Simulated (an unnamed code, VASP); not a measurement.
**Sc: VASP beside the unnamed code**

Wanted: the spread between two codes on one cell, functional and k mesh. The cell is taken from a series of runs on this material, whose earlier steps may have relaxed, scaled, displaced or heated it; both programs get it as it stands.

Method: plane waves, with VASP 6.6.1 beside it; LDA, in the unnamed code.

### Step 1. The starting structure

It takes space group P6_3/mmc (No. 194, hexagonal). Conventional cell: a = 3.252 Å, b = 3.252 Å, c = 4.833 Å, α = 90.00°, β = 90.00°, γ = 120.00°. Nearest to Sc lie 12 Sc at 3.06 to 3.25 Å.

### Step 2. The unnamed code: zone-centre phonons, LDA

The unnamed code runs on its PAW soft_1 files.

Second derivatives magnify differences that forces hide, and they need a tight electronic threshold.

Contents of input.yaml:

```yaml
crystal:
  lattice:
    - [3.2517214797, 0.0, 0.0]
    - [-1.6258607399, 2.8160734075, 0.0]
    - [0.0, 0.0, 4.8327780437]
  atoms:
    - { symbol: Sc, position: [0.3333333531, 0.6666666469, 0.25] }
    - { symbol: Sc, position: [0.6666666469, 0.3333333531, 0.75] }
kpoints:
  mp_grid: { grid: [15, 15, 8] }
hamiltonian:
  xc: lda
  pseudopotentials: { kind: paw, paw: { folder: soft_1 }, xc_functional: pbe }
scf:
  occupations: { method: methfessel_paxton, width: 0.2 }
output:
  eigenvalues: true
phonons:
  method: dfpt
```

Started as:

```console
$ dft run input.yaml --threads 4 --pin off --max-ram 10240MiB --backend cpu --events-out ev --progress --plain --runs-dir out
```

Numbers of over 12 decimals in the logs are rounded to 6 here.

The log of the run:

```text
zone centre: on kpoints.mp_grid the ground state, and the responses unless they are solved on pairs of k-points, stand on 320 of the mesh's 1800 k-points, reduced under 4 symmetry operations, with k and −k counted as one. Each operation leaves every solved displacement unchanged or reverses it
Engine: dft, x86_64-unknown-linux-gnu
Pseudopotentials: kind: paw
Pseudopotential: Sc, paw, valence charge 11, recommended cutoff 420 eV (normal), soft_1/Sc.paw
Functional definition: SPW92
  exchange = slater_x
  correlation = pw_c
Crystal: 2 atoms, lattice volume = 44.254 Å³
Basis set: ecut = 420 eV, 893 PW (Γ), exchange–correlation on 48×48×72 points (8 copies of the dense FFT grid, shifted against one another)
Bands: 15, of which v1, the nominal top of the filled ones, is band 11 counted from 1 (10 counted from 0)
Symmetry: 24 space group operations
k-points: 320 of 1800 (irreducible under 4 space group operations, time reversal used)
Non-local potential: Sc, projectors of the file, l = 0: 3, l = 1: 2, l = 2: 3, l = 3: 1
PAW form: soft (Blöchl's): semilocal exchange-correlation on the pseudo side does not see the compensation charge
PAW frozen core: Sc, regenerated for the run's functional, and the local potential with it (the file was generated under x = pbe(κ = 0.804, μ = 0.219515), c = pbe(β = 0.066725))
PAW one-centre angular grid: Sc, 590 points (default); XC on 64 Gauss nodes
Initial density: superposition of atomic densities (chi_scale 0.1, normalization cell)
Initial wavefunctions: pseudopotential atomic-orbital guess
Functional: x = slater, c = lda
SCF iter   1: F=—  HF=-4178.133193 eV  |F-HF|=—  |Δ(HF+E_count)|=         —  Δρ=2.42e-2  dr2=3.05e-1  ethr=3.10e-3  ⟨swp⟩=3.1  Hψ=17726  notcnv=0
preconditioner: auto → none  [metal: Δε(μ)=0.001 eV  Ē_g=2.774 eV  σ=0.200 eV  W_gap=0.01  n_scr=8 (ndim 8)  ℏωp=13.7 eV  f_vac=0.000  D(μ)=3.42/eV (n_scr^D=34)  sad-step TF]
SCF iter   2: F=—  HF=-4178.051417 eV  |F-HF|=—  |Δ(HF+E_count)|=   8.18e-2  S|Δr|=    0.00e0  Δρ=1.34e-2  dr2=1.02e-1  ethr=1.39e-3  ⟨swp⟩=2.0  Hψ=8369  notcnv=0  defer=6
SCF iter   3: F=—  HF=-4178.015241 eV  |F-HF|=—  |Δ(HF+E_count)|=   3.62e-2  S|Δr|=    0.00e0  Δρ=1.01e-3  dr2=2.53e-4  ethr=4.63e-4  ⟨swp⟩=3.0  Hψ=9251  notcnv=0  defer=6
SCF iter   4: F=—  HF=-4178.015478 eV  |F-HF|=—  |Δ(HF+E_count)|=   2.37e-4  S|Δr|=    0.00e0  Δρ=5.76e-5  dr2=9.37e-7  ethr=1.15e-6  ⟨swp⟩=2.7  Hψ=8275  notcnv=0  defer=6
SCF iter   5: F=—  HF=-4178.015478 eV  |F-HF|=—  |Δ(HF+E_count)|=   5.01e-7  S|Δr|=    0.00e0  Δρ=1.77e-5  dr2=1.21e-7  ethr=4.26e-9  ⟨swp⟩=2.8  Hψ=8799  notcnv=0  defer=6
SCF iter   6: F=—  HF=-4178.015478 eV  |F-HF|=—  |Δ(HF+E_count)|=   4.58e-8  S|Δr|=    0.00e0  Δρ=2.03e-6  dr2=1.34e-9  ethr=5.52e-10  ⟨swp⟩=3.0  Hψ=8812  notcnv=0  defer=6
SCF iter   7: F=—  HF=-4178.015478 eV  |F-HF|=—  |Δ(HF+E_count)|=  3.87e-10  S|Δr|=    0.00e0  Δρ=4.78e-7  dr2=9.40e-11  ethr=6.10e-12  ⟨swp⟩=2.0  Hψ=8290  notcnv=0  defer=6
SCF iter   8: F=-4178.015478 eV  HF=-4178.015478 eV  |F-HF|=5.46e-12  |Δ(HF+E_count)|=  2.91e-11  S|Δr|=    0.00e0  Δρ=9.13e-8  dr2=3.32e-12  ethr=1.00e-12  ⟨swp⟩=4.5  Hψ=17362  notcnv=0
the search or the solves at the SCF's close seem to have found levels that the self-consistency loop had missed (the run counts 2). By its estimate they hold under 1e-12 electrons; where the run keeps them, the occupations were computed again with them
SCF 1 converged in 8 iterations: F = -4178.015478 eV  dr2 = 3.32e-12
  greatest PAW one-centre occupation: 0.998 electrons in one spin orbital (limit 2), on the Sc atom at site 1 (counted from 0), in its partial waves of l = 0
DFPT response loops at Γ: preconditioner auto → Kerker (q_TF=auto, 2.428 Å⁻¹) (partly filled bands, converged f_vac=0.000); β = 1.00, the filter's whole step (`scf.mixing.beta` (0.50) is not read by the response loops under this deck's `scf.mixing.preconditioner`; to damp them name `kerker` or `kerker_dos`, under which they read `scf.mixing.beta`, and type it under 1.00, their step now; both keys bind the ground state too); Broyden in place of MSR1
SCF converged after 8 iterations
Stability not checked: this state was not tested for a lower state beside it, because cold or Methfessel-Paxton smearing, or corrected tetrahedra, fill the levels in a way that the test cannot read (fill_not_monotonic; see scf.lower_state_search)
Free energy (F): -4178.015478 eV
Harris-Foulkes:  -4178.015478 eV  (|F-HF|=5.46e-12)
Internal energy: -4178.014826 eV  (E = F + TS)
E sigma→0 (E₀):  -4178.015315 eV
Entropy (-TS):   -0.000652 eV (-0.326 meV/atom)
Fermi energy:    10.090998 eV
--- Per-component energies (eV) ---
  E_band       = -310.067241
  E_kinetic    = 416.614065
  E_local      = -1614.818277  (includes V_loc(G=0)·N_el)
  E_nonlocal   = 293.586059
  E_hartree    = 576.431466
  E_xc         = -169.899996
  E_vxc        = -210.156613  (∫ρ·V_xc dr)
  E_paw        = -1890.132497  (= ΣΔE_a)
  E_vpaw       = -348.155552  (= ΣTr[D̂ρ^β])
  E_aug_tail   = 0.000057  (compensation charges beyond the density's cutoff)
  E_ewald      = -1790.405550
  E_core_change = 0.609846  (= ΣΔE_core)
  E_smearing   = -0.000652  (= −TS)
  E_closure    = 0.000000  (closes the sum)
  Σ components = -4178.015478   (vs F -4178.015478, Δ=0.00e0)
--- Band table (eV; the first three rows and the last of 320) ---
  k-point 0: bands = [... 7 lower, -17.1016, 4.8619, 8.3587, 11.4819, 11.7043, 11.7043, 12.3048, 12.3048]
  k-point 1: bands = [... 7 lower, -17.1295, 4.9872, 8.2755, 11.3218, 11.6029, 11.6029, 12.2033, 12.2033]
  k-point 2: bands = [... 7 lower, -17.1903, 5.3522, 7.9621, 11.0792, 11.4772, 11.4772, 11.9698, 11.9698]
  k-point 319: bands = [... 7 lower, -17.2205, 8.7204, 8.7204, 10.2693, 10.2693, 10.9106, 10.9106, 12.4829]
--- Phonons (Γ-DFPT): 2 representative perturbations + reference, on 320 of 1800 k-points (Σ response iterations 6) ---
  k mesh reduced under 4 symmetry operations, with k and −k counted as one. Each operation leaves every solved displacement unchanged or reverses it
  ASR residual: 6.218e-5 → 0.000e0 eV/Å²; symmetrization residual: 2.898e-10 eV/Å²
  ASR residual per site (eV/Å²): 6.22e-5 6.22e-5
  Γ frequencies (cm⁻¹): 0.00 0.00 0.00 146.91 146.91 265.66
  non-analytic LO–TO correction: not included (Born effective charges unavailable; polar crystals: no LO–TO splitting at Γ)
```

Elapsed: 57 s, on 4 threads of Intel Xeon at 2.50GHz (Skylake/Cascade Lake), shared host; peak memory 0.97 GiB.

In the SCF lines HF is the Harris–Foulkes energy and dr2 the Hartree energy of the density residual, in eV; the loop may stop once dr2 is under the threshold and the program's other checks hold. Hψ counts applications of the Hamiltonian.

(Continued in part 2 of 2.)

[Lines on the potential files, build, host, timing and source positions are cut from VASP's logs without a mark.]

[Logs are printed without paths, hosts, clocks, repeated set-up lines and the standing remarks that a program may print on its own settings, such as how far it seeks lower states.]

[Hosts, paths, dates, database ids (printed as entryN), source tags and the programs' standing remarks are cut or masked in the printed files.]

[VASP runs that did not converge can be left out without a line of their own.]
